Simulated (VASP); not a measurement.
# Ir3Os (P4/mmm) in VASP: notebook, part 2 of 2

VASP 6.6.1.

## Step 3: Single point, PBEsol

File INCAR:

```
ALGO = Normal ; EDIFF = 1E-6
ENCUT = 600 ; GGA = PS
GGA_COMPAT = False ; ISIF = 2
ISMEAR = -1 ; LASPH = True
LCHARG = False ; LREAL = False
LWAVE = False ; NBANDS = 26
NELM = 120 ; PREC = Accurate
SIGMA = 0.1
```

File KPOINTS:

```
k-points
0
Gamma
  9 9 9
```

File POSCAR:

```
Ir3Os
1.0
    3.8737278267      0.0000000000      0.0000000000
    0.0000000000      3.8737278267      0.0000000000
    0.0000000000      0.0000000000      3.7972749002
Os Ir
1 3
Direct
    0.0000000000      0.0000000000      0.0000000000
    0.0000000000      0.5000000000      0.5000000000
    0.5000000000      0.5000000000      0.0000000000
    0.5000000000      0.0000000000      0.5000000000
```

Potentials or basis: VASP PAW PBE potentials, release 64 (Os, Ir).

Launch:

```bash
> cat potpaw_PBE.64/Os/POTCAR potpaw_PBE.64/Ir/POTCAR > POTCAR
> mpirun -np 1 vasp_std > vasp.out
```

OUTCAR:

```text
EDIFF = 1E-6
   ENCUT = 600
   GGA = PS
   ISIF = 2
   ISMEAR = -1
   LASPH = True
   LREAL = False
   NELM = 120
   PREC = Accurate

 ion  position               nearest neighbor table
   1  0.000  0.000  0.000-   2 2.71   4 2.71   2 2.71   4 2.71   2 2.71   2 2.71   4 2.71   4 2.71
                             3 2.74   3 2.74   3 2.74   3 2.74
   2  0.000  0.500  0.500-   1 2.71   3 2.71   1 2.71   3 2.71   1 2.71   1 2.71   3 2.71   3 2.71
                             4 2.74   4 2.74   4 2.74   4 2.74
   3  0.500  0.500  0.000-   2 2.71   4 2.71   2 2.71   4 2.71   4 2.71   4 2.71   2 2.71   2 2.71
                             1 2.74   1 2.74   1 2.74   1 2.74
   4  0.500  0.000  0.500-   1 2.71   3 2.71   1 2.71   3 2.71   3 2.71   3 2.71   1 2.71   1 2.71
                             2 2.74   2 2.74   2 2.74   2 2.74

  LATTYP: Found a simple tetragonal cell.
 ALAT       =     3.8737278267
 C/A-ratio  =     0.9802637330

  Lattice vectors:

 A1 = (   3.8737278267,   0.0000000000,   0.0000000000)
 A2 = (   0.0000000000,   3.8737278267,   0.0000000000)
 A3 = (   0.0000000000,   0.0000000000,   3.7972749002)

Analysis of symmetry for initial positions (statically):
=====================================================================
 Subroutine PRICEL returns:
 Original cell was already a primitive cell.

 Routine SETGRP: Setting up the symmetry group for a
 simple tetragonal supercell.

 Subroutine GETGRP returns: Found 16 space group operations
 (whereof 16 operations were pure point group operations)
 out of a pool of 16 trial point group operations.

The static configuration has the point symmetry D_4h.

Analysis of symmetry for dynamics (positions and initial velocities):
=====================================================================
 Subroutine PRICEL returns:
 Original cell was already a primitive cell.

 Routine SETGRP: Setting up the symmetry group for a
 simple tetragonal supercell.

[... 125 lines left out ...]
   IALGO  =     38    algorithm
   IMIX   =      4    mixing-type and parameters
     AMIX     =   0.40;   BMIX     =  1.00
     AMIX_MAG =   1.60;   BMIX_MAG =  1.00
  volume/ion in A,a.u.               =      14.25        96.13
  Fermi-wavevector in a.u.,A,eV,Ry     =   1.391620  2.629781 26.349140  1.936607
  Thomas-Fermi vector in A             =   2.515442
   LORBIT       =      0    0 simple, 1 ext, 2 COOP (PROOUT), +10 PAW based schemes
   GGA     = PS    functional components
   LHFCALC =     F    Hartree Fock is set to
   AEXX    =    0.0000 exact exchange contribution
   IVDW    =     0    specifies the selected vdW correction
   LEPSILON=     F    determine dielectric tensor
   LRPA    =     F    only Hartree local field effects (RPA)
 non-spin polarized calculation
  energy-cutoff  :      600.00
  volume of cell :       56.98
 maximum number of plane-waves:      1925
 NGX is ok and might be reduce to    32
   NGX = 15   NGY = 15   NGZ = 15

 number of electron      35.0000005 magnetization

 Free energy of the ion-electron system (eV)
  ---------------------------------------------------
  ext. energy  EPLUGINS =         0.00000000
  ---------------------------------------------------
  free energy    TOTEN  =       -41.61699713 eV

  energy without entropy =      -41.50515335  energy(sigma->0) =      -41.56107524

 E-fermi :   9.8450     XC(G=0): -14.0590

 val. band max:        9.8315209382   @ k =   0.1111   0.0000   0.3333
 cond. band min:       9.8453104899   @ k =   0.3333   0.3333   0.0000
 fundamental gap:      0.0137895517
 Fermi energy:         9.8449815915

 k-point     1 :       0.0000    0.0000    0.0000
  band No.  band energies     occupation
      1      -1.1954      2.00000
      2       2.0176      2.00000
      3       2.0685      2.00000
      4       2.0829      2.00000
      5       2.6360      2.00000
      6       2.6652      2.00000
[... 685 lines left out ...]
     25      17.8442      0.00000
     26      17.9869      0.00000

 [... further k-points ...]

------------------------ aborting loop because EDIFF is reached ----------------------------------------

  FORCE on cell =-STRESS in cart. coord.  units (eV):
  Direction    XX          YY          ZZ          XY          YZ          ZX
  --------------------------------------------------------------------------------------
  -------------------------------------------------------------------------------------
  Total       -2.8613182     -2.8613182     -0.1333601      0.0000000     -0.0000000     -0.0000000
  in kB      -80.4537872    -80.4537872     -3.7497852      0.0000000     -0.0000000     -0.0000000
  external PRESSURE =     -54.8857866 kB  Pullay stress =       0.0000000 kB

 VOLUME and BASIS-vectors are now :
 -----------------------------------------------------------------------------
  energy-cutoff  :      600.00
  volume of cell :       56.98
      direct lattice vectors                 reciprocal lattice vectors
     3.873727827  0.000000000  0.000000000     0.258149267  0.000000000  0.000000000
     0.000000000  3.873727827  0.000000000     0.000000000  0.258149267  0.000000000
     0.000000000  0.000000000  3.797274900     0.000000000  0.000000000  0.263346749

 POSITION                                       TOTAL-FORCE (eV/Angst)
 -----------------------------------------------------------------------------------
      0.00000      0.00000      0.00000         0.000000      0.000000      0.000000
      0.00000      1.93686      1.89864         0.000000      0.000000      0.000000
      1.93686      1.93686      0.00000         0.000000      0.000000      0.000000
      1.93686      0.00000      1.89864         0.000000      0.000000      0.000000
 -----------------------------------------------------------------------------------
    total drift:                                0.000000     -0.000000     -0.000000

  FREE ENERGIE OF THE ION-ELECTRON SYSTEM (eV)
  ---------------------------------------------------
  free  energy   TOTEN  =       -41.6169971288 eV

  energy  without entropy=      -41.5051533450  energy(sigma->0) =      -41.56107524
```

Wall time 50 s (1 thread of Intel Xeon 6975P-C (Granite Rapids), shared host); peak memory 0.27 GiB.

What came out:

```
Free energy            : -41.6170 eV
Pressure               : -5.5 GPa
Band gap on the k mesh : zero (an odd number of electrons rules out a gap without spin polarisation)
```

Stress tensor (GPa, compression positive):
```
-8.05  0.00  0.00
 0.00 -8.05  0.00
 0.00  0.00 -0.37
```

Levels at points of the mesh, in eV from the Fermi level:
```
           k point  band 16  band 17  band 18  band 19  band 20  band 21
(0.00, 0.00, 0.00)     1.45     1.52     1.52     1.64     1.64     2.07
```

Caveat: the cell stands under tension; the PAW data sets were made with another functional, which shifts forces and pressure a little; spin-orbit coupling is left out, which moves the levels of the heavy elements.

## Step 4: Single point, PBEsol

File INCAR:

```
SYSTEM = Ir3Os
PREC = Accurate
ENCUT = 600
EDIFF = 1E-6
ISMEAR = -1
SIGMA = 0.1
LREAL = .False.
LASPH = .True.
NELM = 120
ALGO = Normal
ISIF = 2
LWAVE = .False.
LCHARG = .True.
GGA = PS
LELF = .True.
LVHAR = .True.
NBANDS = 26
GGA_COMPAT = .False.
```

File KPOINTS:

```
regular mesh
0
Gamma
  9 9 9
  0 0 0
```

File POSCAR:

```
Ir3Os
1.0
    3.8993816533      0.0000000000      0.0000000000
    0.0000000000      3.8993816533      0.0000000000
    0.0000000000      0.0000000000      3.7474751125
Os Ir
1 3
Direct
    0.0000000000      0.0000000000      0.0000000000
    0.0000000000      0.5000000000      0.5000000000
    0.5000000000      0.5000000000      0.0000000000
    0.5000000000      0.0000000000      0.5000000000
```

Launch:

```bash
> cat potpaw_PBE.64/Os/POTCAR potpaw_PBE.64/Ir/POTCAR > POTCAR
> mpirun -np 1 vasp_std > vasp.out
```

Wall time 47 s (1 thread of Intel Xeon 6975P-C (Granite Rapids), shared host); peak memory 0.27 GiB.

It converged, with:

| Item | Value |
| --- | --- |
| Free energy | -41.5635 eV |
| Pressure | -5.2 GPa |
| Band gap on the k mesh | zero (an odd number of electrons rules out a gap without spin polarisation) |

Stress tensor (GPa, compression positive):
```
-10.27   0.00   0.00
  0.00 -10.27   0.00
  0.00   0.00   4.84
```

Levels at points of the mesh, in eV from the Fermi level:
```tsv
k point	band 15	band 16	band 17	band 18	band 19	band 20	band 21	band 22
(0.00, 0.00, 0.00)	1.41	1.44	1.50	1.50	1.57	1.57	1.97	2.35
```

Caveat: the cell stands under tension; the PAW data sets were made with another functional, which shifts forces and pressure a little; spin-orbit coupling is left out, which moves the levels of the heavy elements.

## Step 5: Single point, PBEsol

File INCAR:

```
SYSTEM = Ir3Os
PREC     = Accurate       ! precision mode
ENCUT    = 600            ! plane-wave cutoff, eV
EDIFF    = 1E-6           ! SCF threshold, eV
ISMEAR   = -1             ! smearing method
SIGMA    = 0.1            ! smearing width, eV
LREAL    = .False.        ! projectors in reciprocal space
LASPH    = .True.         ! aspherical terms in the spheres
NELM     = 120            ! most SCF steps
ALGO     = Normal         ! electronic algorithm
ISIF     = 2              ! what is computed and relaxed
LWAVE    = .False.        ! write WAVECAR
LCHARG   = .False.        ! write CHGCAR
GGA      = PS             ! functional
NBANDS   = 26             ! bands
GGA_COMPAT= .False.
```

File KPOINTS:

```
Automatic mesh
0
Gamma
  9 9 9
  0 0 0
```

File POSCAR:

```
Ir3Os
1.0
    3.9250354800      0.0000000000      0.0000000000
    0.0000000000      3.9250354800      0.0000000000
    0.0000000000      0.0000000000      3.6986485967
Os Ir
1 3
Direct
    0.0000000000      0.0000000000      0.0000000000
    0.0000000000      0.5000000000      0.5000000000
    0.5000000000      0.5000000000      0.0000000000
    0.5000000000      0.0000000000      0.5000000000
```

Launch:

```bash
> cat potpaw_PBE.64/Os/POTCAR potpaw_PBE.64/Ir/POTCAR > POTCAR
> mpirun -np 1 vasp_std > vasp.out
```

Wall time 44 s (1 thread of Intel Xeon 6975P-C (Granite Rapids), shared host); peak memory 0.27 GiB.

It converged, with:

| Quantity | Value |
| --- | --- |
| Free energy | -41.4764 eV |
| Pressure | -4.8 GPa |
| Band gap on the k mesh | zero (an odd number of electrons rules out a gap without spin polarisation) |

Stress tensor (GPa, compression positive):
```
-12.19   0.00   0.00
  0.00 -12.19   0.00
  0.00   0.00   9.97
```

Levels at points of the mesh, in eV from the Fermi level:
| k point | band 14 | band 15 | band 16 | band 17 | band 18 | band 19 | band 20 | band 21 | band 22 | band 23 |
| --- | --- | --- | --- | --- | --- | --- | --- | --- | --- | --- |
| (0.00, 0.00, 0.00) | 1.04 | 1.36 | 1.36 | 1.39 | 1.41 | 1.61 | 1.61 | 1.84 | 2.43 | 2.43 |

Caveat: the cell stands under tension; the PAW data sets were made with another functional, which shifts forces and pressure a little; spin-orbit coupling is left out, which moves the levels of the heavy elements.

## Step 6: Overview

```tsv
cell	gap on the mesh (eV)	pressure (GPa)
a = 3.822, b = 3.822, c = 3.900 Å, 4 atoms	none	-5.5
a = 3.874, b = 3.874, c = 3.797 Å, 4 atoms	none	-5.5
a = 3.899, b = 3.899, c = 3.747 Å, 4 atoms	none	-5.2
a = 3.925, b = 3.925, c = 3.699 Å, 4 atoms	none	-4.8
```

Alike in all rows: task single point; level PBEsol; potentials or basis VASP PAW PBE potentials, release 64 (Os, Ir); no spin polarisation; k mesh 9 × 9 × 9; cutoff (eV) 600; smearing fermi-dirac 0.1 eV.

Caveats: the cell stands under tension; the PAW data sets were made with another functional, which shifts forces and pressure a little; spin-orbit coupling is left out, which moves the levels of the heavy elements.

Total energies depend on the potentials used, so only differences within one code and one set of settings carry meaning.
